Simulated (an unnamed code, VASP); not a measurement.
**Cross-check of SnO between VASP and the unnamed code**

Wanted: the spread between two codes on one cell, functional and k mesh. Of the first pair: The structure shown is the start of the unnamed-code relaxation below; VASP solves that cell, so the two are compared at the walk's first step.

Main program and level: unnamed code; plane waves, with VASP 6.6.1 beside it; r2SCAN with D3(BJ).

**1. The starting structure**

The cell holds 4 atoms: 2 Sn and 2 O. Cell: a = 4.222 Å, b = 3.355 Å, c = 17.632 Å, α = 90.0°, β = 90.0°, γ = 90.0°. It derives from SnO. As first built, before any earlier steps moved the atoms or strained the cell (in the runner's words): kind sheets cut from a layered crystal; sheets 1. Vacuum lies along c.

**2. The unnamed code: relaxation, r2SCAN with D3(BJ)**

The unnamed code runs on its default PAW (the set named soft_2) files.

The two programs are compared at the cell with which this relaxation starts, whose forces are those of its first step.

The input, input.yaml:

```yaml
crystal:
  lattice:
    - [4.22197, 0.0, 0.0]
    - [0.0, 3.355005, 0.0]
    - [0.0, 0.0, 17.6317515691]
  atoms:
    - { symbol: Sn, position: [0.513144, 0.0, 0.57463103] }
    - { symbol: O, position: [0.236857, 0.5, 0.534997023] }
    - { symbol: O, position: [0.736857, 0.0, 0.465002977] }
    - { symbol: Sn, position: [0.013144, 0.5, 0.42536897] }
kpoints:
  mp_grid: { grid: [6, 6, 1] }
scf:
  occupations: { method: fermi_dirac, width: 0.02 }
  n_extra_bands: 8
hamiltonian:
  xc: r2scan
  pseudopotentials: { kind: paw }
  dispersion: d3bj
output:
  forces: true
  write_potential: true
  volumetric_format: []
relax:
  f_tol: 0.03
  max_steps: 45
  cell: { fix: [c, alpha, beta] }
```

On the command line:

```
dft run input.yaml --threads 2 --pin off --max-ram 4096MiB --backend cpu --events-out ev --progress --plain --runs-dir out
```

Numbers of over 12 decimals in the logs are rounded to 6 here.

Output:

```text
Warning: the engine holds no damping parameters fitted to this dispersion correction and functional, so the run takes those fitted to r2scan beside the three-body term, which d3bj leaves out (hamiltonian.dispersion, under Limitations)
scf.n_extra_bands = 8 over 20 filled bands (N_el = 40.0): the run solves 28 bands
Engine: dft, aarch64-unknown-linux-gnu
Pseudopotentials: kind: paw
Pseudopotential: Sn, paw, valence charge 14, recommended cutoff 500 eV (meta_gga), Sn.paw
Pseudopotential: O, paw, valence charge 6, recommended cutoff 500 eV (meta_gga), O.paw
Functional definition: r2SCAN
  parameter k0 = 0.174
  parameter k1 = 0.065
  parameter a1 = 4.9479
  exchange = r2scan_x(k0 = k0, k1 = k1, a1 = a1)
  correlation = r2scan_c
Crystal: 4 atoms, lattice volume = 249.749 Å³
Basis set: ecut = 500 eV, 6339 PW (Γ), exchange–correlation on 128×100×540 points (64 copies of the dense FFT grid, shifted against one another)
Bands: 28, of which v1, the nominal top of the filled ones, is band 20 counted from 1 (19 counted from 0)
Symmetry: 4 space group operations
Space group: Pmn21 (ITA 31), of the structure as read, at distance tolerance 6.3e-5 Å
k-points: 16 of 36 (time reversal used)
Non-local potential: Sn, projectors of the file, l = 0: 2, l = 1: 2, l = 2: 2, l = 3: 2
Non-local potential: O, projectors of the file, l = 0: 2, l = 1: 2, l = 2: 1
PAW form: soft (Blöchl's): semilocal exchange-correlation on the pseudo side does not see the compensation charge
PAW frozen core: Sn, regenerated for the run's functional (the file was generated under x = pbe(κ = 0.804, μ = 0.219515), c = pbe(β = 0.066725))
PAW frozen core: O, regenerated for the run's functional (the file was generated under x = pbe(κ = 0.804, μ = 0.219515), c = pbe(β = 0.066725))
PAW one-centre angular grid: Sn, 590 points (default); XC on 249 of its mesh's 2787 points in the sphere
PAW one-centre angular grid: O, 302 points (default); XC on 160 Gauss nodes
Initial density: superposition of atomic densities (neutral atoms: chi_scale 0, normalization atom), corrected by the library's trained network
Initial wavefunctions: pseudopotential atomic-orbital guess
Functional: x = r2scan, c = r2scan; τ floored in thin density (d = 2e-4 eV/Å³)
SCF iter   1: F=—  HF=-13214.406686 eV  |F-HF|=—  |Δ(HF+E_count)|=         —  Δρ=3.79e-3  dr2=4.33e-2  dr2_τ=9.39e-2  ethr=1.77e-3  ⟨swp⟩=7.5  Hψ=2304  notcnv=0
preconditioner: auto → Resta (q_TF=auto, 2.011 Å⁻¹)  ε∞=1.6  [insulator: Δε(μ)=3.015 eV  Ē_g=19.603 eV  σ=0.020 eV  W_gap=1.00  n_scr=34 (ndim 8)  ℏωp=14.9 eV  f_vac=0.645  D(μ)=0.00/eV (n_scr^D=0)  ε∞_Penn≈1.6  vacuum switching on, ρ_ref=2.8e-2 e/Å³]
SCF iter   2: F=—  HF=-13214.457267 eV  |F-HF|=—  |Δ(HF+E_count)|=   5.06e-2  Δρ=2.08e-3  dr2=7.98e-3  dr2_τ=3.41e-4  ethr=1.08e-4  ⟨swp⟩=3.6  Hψ=1044  notcnv=0  defer=47
SCF iter   3: F=—  HF=-13214.459027 eV  |F-HF|=—  |Δ(HF+E_count)|=   1.76e-3  Δρ=1.38e-3  dr2=4.42e-3  dr2_τ=4.48e-4  ethr=2.00e-5  ⟨swp⟩=3.4  Hψ=747  notcnv=0  defer=47
SCF iter   4: F=—  HF=-13214.458241 eV  |F-HF|=—  |Δ(HF+E_count)|=   7.86e-4  Δρ=3.02e-4  dr2=2.48e-4  dr2_τ=4.45e-5  ethr=1.10e-5  ⟨swp⟩=2.5  Hψ=626  notcnv=0  defer=47
SCF iter   5: F=—  HF=-13214.458283 eV  |F-HF|=—  |Δ(HF+E_count)|=   4.22e-5  Δρ=6.02e-5  dr2=5.49e-6  dr2_τ=5.73e-7  ethr=6.19e-7  ⟨swp⟩=2.4  Hψ=624  notcnv=0  defer=47
SCF iter   6: F=—  HF=-13214.458273 eV  |F-HF|=—  |Δ(HF+E_count)|=   1.06e-5  Δρ=2.23e-5  dr2=1.02e-6  dr2_τ=8.52e-8  ethr=1.37e-8  ⟨swp⟩=3.0  Hψ=895  notcnv=0  defer=47
SCF iter   7: F=-13214.458273 eV  HF=-13214.458273 eV  |F-HF|=1.57e-8  |Δ(HF+E_count)|=   4.49e-7  Δρ=2.54e-6  dr2=1.20e-8  dr2_τ=9.32e-10  ethr=2.50e-10  ⟨swp⟩=8.9  Hψ=2991  notcnv=0
SCF 1 converged in 7 iterations: F = -13214.458273 eV  dr2 = 1.20e-8
  greatest PAW one-centre occupation: 0.993 electrons in one spin orbital (limit 2), on the Sn atom at site 3 (counted from 0), in its partial waves of l = 2
relax step   1: F+E_penalty+E_count = -13214.45827299 eV  Δ(F+E_penalty+E_count) = +0.000e0 eV  max|allowed force component| = 5.881e-1 eV/Å  Δτ_max = 0.0000 Å  P = -1.148 GPa  Ω = 249.749 Å³  fix = [c, alpha, beta]  reactions: c -1.160 GPa  (7 SCF iters, dr2 threshold 1.00e-7 eV, accepted)
[...]
relax step   5: F+E_penalty+E_count = -13214.50522739 eV  Δ(F+E_penalty+E_count) = -1.921e-4 eV  max|allowed force component| = 7.228e-3 eV/Å  Δτ_max = 0.0013 Å  P = -0.003 GPa  Ω = 242.014 Å³  energy of the carried Pulay correction = +5.623e-4 eV  fix = [c, alpha, beta]  reactions: c +0.007 GPa  (8 SCF iters, accepted)
[...]
relax step   6: F+E_penalty+E_count = -13214.50464821 eV  Δ(F+E_penalty+E_count) = +5.792e-4 eV  max|allowed force component| = 7.428e-3 eV/Å  Δτ_max = 0.0000 Å  P = -0.002 GPa  Ω = 242.014 Å³  fix = [c, alpha, beta]  reactions: c +0.008 GPa  stress off target by 3.03e-2 GPa on what of the cell is left free  SCF on the basis re-selected at this cell (its energy is not comparable with the rows above)  (5 SCF iters)
basis re-selected at this cell: Δ(F+E_penalty+E_count) = +5.792e-4 eV, ΔP = +0.001 GPa vs the last step (what re-selecting the basis moved, of the pressure what is left beyond the Pulay correction that the steps carried, after the strain that the cell walked since its last selection, with what the two solves' SCF thresholds leave and, on support functions, any second-order correction that the steps lacked; it is no m [...]
WARN: The output density's exchange-correlation potential varies sharply where the density is thin. Do not read a vacuum level from v_tot or v_xc, or from such a field of the output density. On a cell that repeats whose density bears no net charge and no dipole along the vacuum's axis use v_es (v_loc + v_h of the components); under efield.dipole_correction with no amplitude use v_es + v_field, which holds any externa [...]
SCF converged after 5 iterations
Free energy (F): -13214.504648 eV
Harris-Foulkes:  -13214.504648 eV  (|F-HF|=6.55e-11)
Internal energy: -13214.504648 eV  (E = F + TS)
E sigma→0 (E₀):  -13214.504648 eV
Fermi energy:    -0.130943 eV
--- Per-component energies (eV) ---
  E_band       = -610.078537
  E_kinetic    = 724.460761
  E_local      = -20480.257239  (includes V_loc(G=0)·N_el)
  E_nonlocal   = 29.930474
  E_hartree    = 10154.411733
  E_xc         = -895.770667
  E_vxc        = -419.591962  (∫ρ·V_xc dr)
  E_paw        = -8638.072145  (= ΣΔE_a)
  E_vpaw       = -800.539987  (= ΣTr[D̂ρ^β])
  E_aug_tail   = 0.002009  (compensation charges beyond the density's cutoff)
  E_vtau       = 27.094163  (kinetic-family band-sum trace: ∫τ·v_τ [+ j·A + Jᵃ·Aᵃ] dr)
  E_ewald      = 5889.611371
  E_disp       = -0.227702  (pairwise vdW)
  E_core_change = 1.406758  (= ΣΔE_core)
  E_smearing   = -0.000000  (= −TS)
  E_closure    = -0.000000  (closes the sum)
  Σ components = -13214.504648   (vs F -13214.504648, Δ=0.00e0)
--- Forces (eV/Å), atoms counted from 1 ---
  atom   1  Sn    -0.00404343     0.00000000     0.00742831
  atom   2  O      0.00404436    -0.00000000    -0.00023093
  atom   3  O      0.00404436    -0.00000000     0.00023093
  atom   4  Sn    -0.00404343     0.00000000    -0.00742831
  max |Σ_I F_I| component: 1.85e-6 eV/Å
--- Stress (GPa, compression-positive) ---
       -0.030259      -0.000000       0.000000
       -0.000000       0.016113       0.000000
        0.000000       0.000000       0.008185
  P = ⅓ Tr σ = -0.0020 GPa (-0.020 kbar)
--- Band table (eV; the first three rows and the last of 16) ---
  k-point 0: bands = [... 16 lower, -5.1884, -3.9609, -3.1643, -1.9937, 2.3310, 2.5113, 3.9031, 4.2137, ... 4 higher]
  k-point 1: bands = [... 16 lower, -4.9509, -3.7737, -3.1458, -1.9383, 2.8530, 2.8870, 4.3002, 4.3839, ... 4 higher]
  k-point 2: bands = [... 16 lower, -4.4458, -3.7327, -2.6220, -1.8346, 1.9222, 2.9755, 4.1874, 4.5339, ... 4 higher]
  k-point 15: bands = [... 16 lower, -4.4928, -4.4928, -1.6357, -1.6357, 2.3282, 2.3282, 3.1158, 3.1158, ... 4 higher]
--- Relaxed structure (5 steps of the walk, 5 accepted, 1 SCFs on fresh bases) ---
  F+E_penalty+E_count = -13214.50464821 eV   max|allowed force component| = 7.428e-3 eV/Å   (the final SCF, on the basis selected at the relaxed cell)
  cell:  # Å, volume = 242.0140 Å³
    - [4.137740, 0.0, 0.0]
    - [0.0, 3.317277, 0.0]
    - [0.0, 0.0, 17.6317515691]
  atoms:
    - { symbol: Sn, position: [0.510478, 0.0, 0.574000] }
    - { symbol: O, position: [0.239523, 0.500000, 0.532866] }
    - { symbol: O, position: [0.739523, 0.0, 0.467134] }
    - { symbol: Sn, position: [0.010478, 0.500000, 0.426000] }
```

Run time: 59 s. Hardware: 2 threads of Arm Neoverse V2, shared host; peak memory 0.85 GiB.

**3. VASP: single point, r2SCAN with D3(BJ), start cell, pair 1**

The same cell, functional, mesh and smearing now go to VASP, with its own data sets.

Lines of VASP's logs that name or quote its potential files are left out.

The input, INCAR:

```
SYSTEM = SnO
PREC = Accurate
ENCUT = 580
EDIFF = 1E-06
NELM = 120
ISMEAR = -1
SIGMA = 0.02
LREAL = .FALSE.
ALGO = Normal
METAGGA = R2SCAN
IVDW = 12
VDW_S6 = 1
VDW_S8 = 0.78981345
VDW_A1 = 0.49484001
VDW_A2 = 5.73083694
LASPH = .TRUE.
NBANDS = 26
LORBIT = 11
LWAVE = .FALSE.
LCHARG = .FALSE.
ISIF = 2
GGA_COMPAT = .FALSE.
EFERMI = MIDGAP
LMIXTAU = .TRUE.
KPAR = 2
```

The input, POSCAR:

```
SnO
1.0
    4.2219700000      0.0000000000      0.0000000000
    0.0000000000      3.3550050000      0.0000000000
    0.0000000000      0.0000000000     17.6317520000
Sn O
2 2
Direct
    0.5131441010      0.9999999255      0.5746310406
    0.0131441010      0.4999999255      0.4253689594
    0.2368569649      0.4999999255      0.5349970326
    0.7368569649      0.9999999255      0.4650029674
```

The input, KPOINTS:

```
Automatic mesh
0
Gamma
6 6 1
0 0 0
```

PAW data sets: Sn_d and O (PBE family, release 64).

On the command line:

```
mpirun -np 2 vasp_std
```

Output:

```text
[banner, memory and clock lines left out]
running    2 mpi-ranks, on    1 nodes
 distrk:  each k-point on    1 cores,    2 groups
 distr:  one band on    1 cores,    1 groups

 POSCAR found type information on POSCAR SnO
 POSCAR found :  2 types and       4 ions
|                                                                             |
|               ----> ADVICE to this user running VASP <----                  |
|                                                                             |
|     You enforced a specific xc type in the INCAR file but a different       |
|     [... a line on the potential file left out ...]
|     I HOPE YOU KNOW WHAT YOU ARE DOING!                                     |
|                                                                             |

 LDA part: xc-table for (None), standard interpolation
 POSCAR, INCAR and KPOINTS ok, starting setup
 FFT: planning ... GRIDC
 FFT: planning ... GRID_SOFT
 FFT: planning ... GRID
 WAVECAR not read
 entering main loop
       N       E                     dE             d eps       ncg     rms          rms(c)
DAV:   1     0.344438428362E+03    0.34444E+03   -0.20443E+04   912   0.159E+03
DAV:   2    -0.122361963611E+02   -0.35667E+03   -0.34782E+03   974   0.380E+02
DAV:   3    -0.761423201027E+02   -0.63906E+02   -0.63395E+02  1038   0.177E+02
DAV:   4    -0.791610128275E+02   -0.30187E+01   -0.30047E+01   982   0.434E+01
DAV:   5    -0.792407389479E+02   -0.79726E-01   -0.79634E-01  1026   0.719E+00    0.114E+01
DAV:   6    -0.717549797671E+02    0.74858E+01   -0.15445E+01  1306   0.481E+01    0.486E+00
DAV:   7    -0.695760935649E+02    0.21789E+01   -0.25612E+00   928   0.100E+01    0.339E+00
DAV:   8    -0.713734003412E+02   -0.17973E+01   -0.19332E+00  1268   0.134E+01    0.206E+00
DAV:   9    -0.666682643907E+02    0.47051E+01   -0.12163E+00  1228   0.161E+01    0.504E-01
DAV:  10    -0.674302572571E+02   -0.76199E+00   -0.80403E-01   888   0.656E+00    0.886E-01
DAV:  11    -0.676722222167E+02   -0.24196E+00   -0.15012E-01  1004   0.389E+00    0.171E-01
DAV:  12    -0.672127744001E+02    0.45945E+00   -0.19488E-01  1070   0.369E+00    0.736E-01
DAV:  13    -0.665472993665E+02    0.66548E+00   -0.19566E-01   874   0.409E+00    0.521E-01
DAV:  14    -0.664740796316E+02    0.73220E-01   -0.26310E-02   942   0.150E+00    0.509E-01
[...]
DAV:  55    -0.664615531011E+02    0.79085E-05   -0.38559E-06   666   0.160E-02    0.803E-03
DAV:  56    -0.664615175398E+02    0.35561E-04   -0.12193E-05   706   0.220E-02    0.856E-03
DAV:  57    -0.664615199691E+02   -0.24293E-05   -0.13528E-06   580   0.994E-03    0.753E-03
DAV:  58    -0.664615669986E+02   -0.47029E-04   -0.22760E-05   704   0.293E-02    0.680E-03
DAV:  59    -0.664615709770E+02   -0.39784E-05   -0.25952E-06   620   0.127E-02    0.611E-03
DAV:  60    -0.664615627813E+02    0.81958E-05   -0.42954E-06   656   0.132E-02    0.583E-03
DAV:  61    -0.664615426084E+02    0.20173E-04   -0.69613E-06   704   0.171E-02    0.551E-03
DAV:  62    -0.664615425807E+02    0.27657E-07   -0.47642E-07   596   0.654E-03
   1 F= -.66681431E+02 E0= -.66681431E+02  d E =0.000000E+00
```

Hardware: 2 MPI ranks of AMD EPYC 9R45 (Zen 5), shared host.

(Part 1 of 2 ends here.)

[Lines on the potential files, build, host, timing and source positions are cut from VASP's logs without a mark.]

[Logs are printed without paths, hosts, clocks, repeated set-up lines and the standing remarks that a program may print on its own settings, such as how far it seeks lower states.]

[Hosts, paths, dates, database ids (printed as entryN), source tags and the programs' standing remarks are cut or masked in the printed files.]

[VASP runs that did not converge can be left out without a line of their own.]
